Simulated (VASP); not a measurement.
# ScPd (P4mm) in VASP: a series of runs, part 2 of 2

VASP 6.6.1.

### Step 3. Single point, r2SCAN (all Pd atoms moved +0.125 Å, as atom 2 along Cartesian [0 1 0])

Contents of POSCAR:

```
ScPd
1.0
    3.2830000000      0.0000000000      0.0000000000
    0.0000000000      3.2830000000      0.0000000000
    0.0000000000      0.0000000000      3.2830000000
Sc Pd
1 1
Direct
    0.5000000000      0.5000000000      0.5000000000
    0.0000000000      0.0380749315      0.0000000000
```

Contents of INCAR.step1:

```
SYSTEM = ScPd
ALGO     = Normal         ! electronic algorithm
EDIFF    = 1E-4           ! SCF threshold, eV
ENCUT    = 520            ! plane-wave cutoff, eV
GGA      = PE             ! functional
ISMEAR   = 0              ! smearing method
LASPH    = .TRUE.         ! aspherical terms in the spheres
LCHARG   = .FALSE.        ! write CHGCAR
LREAL    = .FALSE.        ! projectors in reciprocal space
LWAVE    = .TRUE.         ! write WAVECAR
NBANDS   = 18             ! bands
NELM     = 100            ! most SCF steps
PREC     = Accurate       ! precision mode
SIGMA    = 0.15           ! smearing width, eV
```

Contents of INCAR.step2:

```
SYSTEM = ScPd
ALGO     = Normal         ! electronic algorithm
EDIFF    = 1E-6           ! SCF threshold, eV
ENCUT    = 520            ! plane-wave cutoff, eV
ISIF     = 2              ! what is computed and relaxed
ISMEAR   = 0              ! smearing method
ISTART   = 1            
LASPH    = .TRUE.         ! aspherical terms in the spheres
LCHARG   = .FALSE.        ! write CHGCAR
LMIXTAU  = .TRUE.       
LREAL    = .FALSE.        ! projectors in reciprocal space
LWAVE    = .FALSE.        ! write WAVECAR
METAGGA  = R2SCAN         ! meta-GGA
NBANDS   = 18             ! bands
NELM     = 100            ! most SCF steps
PREC     = Accurate       ! precision mode
SIGMA    = 0.15           ! smearing width, eV
```

Contents of KPOINTS:

```
k-points
0
G
  14 14 14
  0 0 0
```

Potentials or basis: VASP PAW PBE potentials, release 64 (Sc_sv, Pd).

Run with:

```sh
> cat potpaw_PBE.64/Sc_sv/POTCAR potpaw_PBE.64/Pd/POTCAR > POTCAR
> cp INCAR.step1 INCAR
> mpirun -np 1 vasp_std > vasp.out
> cp INCAR.step2 INCAR
> mpirun -np 1 vasp_std > vasp.out
```

OUTCAR:

```text
SYSTEM = ScPd
   EDIFF = 1E-6
   ENCUT = 520
   ISIF = 2
   ISMEAR = 0
   ISTART = 1
   LASPH = .TRUE.
   LREAL = .FALSE.
   METAGGA = R2SCAN
   NELM = 100
   PREC = Accurate

 ion  position               nearest neighbor table
   1  0.500  0.500  0.500-   2 2.77   2 2.77   2 2.77   2 2.77   2 2.92   2 2.92   2 2.92   2 2.92

   2  0.000  0.038  0.000-   1 2.77   1 2.77   1 2.77   1 2.77   1 2.92   1 2.92   1 2.92   1 2.92

  LATTYP: Found a simple cubic cell.
 ALAT       =     3.2830000000

  Lattice vectors:

 A1 = (   3.2830000000,   0.0000000000,   0.0000000000)
[... 191 lines left out ...]
      6       2.4727      2.00000
[... 481 lines left out ...]
      5       1.7065      2.00000
      6       2.9231      2.00000
[... 10 lines left out ...]
     17      17.9175      0.00000
     18      18.6559      0.00000

 [... further k-points ...]
[... 5 lines left out ...]
  --------------------------------------------------------------------------------------
  -------------------------------------------------------------------------------------
  Total        0.5272184      0.4791600      0.5272184      0.0000000     -0.0000000      0.0000000
  in kB       23.8719827     21.6959427     23.8719827      0.0000000     -0.0000000      0.0000000
  external PRESSURE =      23.1466360 kB  Pullay stress =       0.0000000 kB

 VOLUME and BASIS-vectors are now :
 -----------------------------------------------------------------------------
  energy-cutoff  :      520.00
  volume of cell :       35.38
      direct lattice vectors                 reciprocal lattice vectors
     3.283000000  0.000000000  0.000000000     0.304599452  0.000000000  0.000000000
     0.000000000  3.283000000  0.000000000     0.000000000  0.304599452  0.000000000
     0.000000000  0.000000000  3.283000000     0.000000000  0.000000000  0.304599452

 POSITION                                       TOTAL-FORCE (eV/Angst)
 -----------------------------------------------------------------------------------
      1.64150      1.64150      1.64150         0.000000      0.428215      0.000000
      0.00000      0.12500      0.00000         0.000000     -0.428215     -0.000000
 -----------------------------------------------------------------------------------
    total drift:                                0.000000      0.000357     -0.000002

  FREE ENERGIE OF THE ION-ELECTRON SYSTEM (eV)
  ---------------------------------------------------
  free  energy   TOTEN  =       -36.1487371215 eV

  energy  without entropy=      -36.1388138645  energy(sigma->0) =      -36.14377549
```

OUTCAR.step1:

```text
SYSTEM = ScPd
   EDIFF = 1E-4
   ENCUT = 520
   GGA = PE
   ISMEAR = 0
   LASPH = .TRUE.
   LREAL = .FALSE.
[... 725 lines left out ...]
      1.64150      1.64150      1.64150        -0.000000      0.428327      0.000000
      0.00000      0.12500      0.00000         0.000000     -0.428327     -0.000000
 -----------------------------------------------------------------------------------
    total drift:                                0.000000     -0.004737     -0.000002

  FREE ENERGIE OF THE ION-ELECTRON SYSTEM (eV)
  ---------------------------------------------------
  free  energy   TOTEN  =       -13.2156897649 eV

  energy  without entropy=      -13.2045675483  energy(sigma->0) =      -13.21012866
```

It took 2.5 min on 1 thread of Intel Xeon 6975P-C (Granite Rapids), shared host; peak memory 0.29 GiB.

What came out:

| Property | Result |
| --- | --- |
| Free energy | -36.1487 eV |
| Pressure | 2.3 GPa |
| Largest force | 0.428 eV/Å |
| Band gap on the k mesh | zero (an odd number of electrons rules out a gap without spin polarisation) |

Forces in eV/Å, atoms in the order of the input:
```
Sc   0.000  0.428  0.000
Pd   0.000 -0.428  0.000
```

Stress tensor (GPa, compression positive):
```
2.39 0.00 0.00
0.00 2.17 0.00
0.00 0.00 2.39
```

Levels at points of the mesh, in eV from the Fermi level:
| k point | band 8 | band 9 | band 10 | band 11 | band 12 | band 13 |
| --- | --- | --- | --- | --- | --- | --- |
| (0.00, 0.00, 0.00) | -3.10 | -3.06 | -3.06 | 1.26 | 1.36 | 3.40 |
| (0.50, 0.00, 0.00) | -3.42 | -3.15 | -2.82 | -0.83 | 0.24 | 1.47 |
| (0.00, 0.50, 0.00) | -3.39 | -3.15 | -2.83 | -0.83 | 0.23 | 1.44 |
| (0.50, 0.50, 0.00) | -3.89 | -2.14 | -0.60 | 0.50 | 0.58 | 1.89 |
| (0.50, 0.00, 0.50) | -3.86 | -2.15 | -0.63 | 0.54 | 0.54 | 1.78 |
| (0.50, 0.50, 0.50) | -2.11 | -2.10 | -1.21 | -1.21 | -1.21 | 3.90 |

Caveat: the cell differs from its parent crystal (all Pd atoms moved +0.125 Å, as atom 2 along Cartesian [0 1 0]); the PAW data sets were made with another functional, which shifts forces and pressure a little.
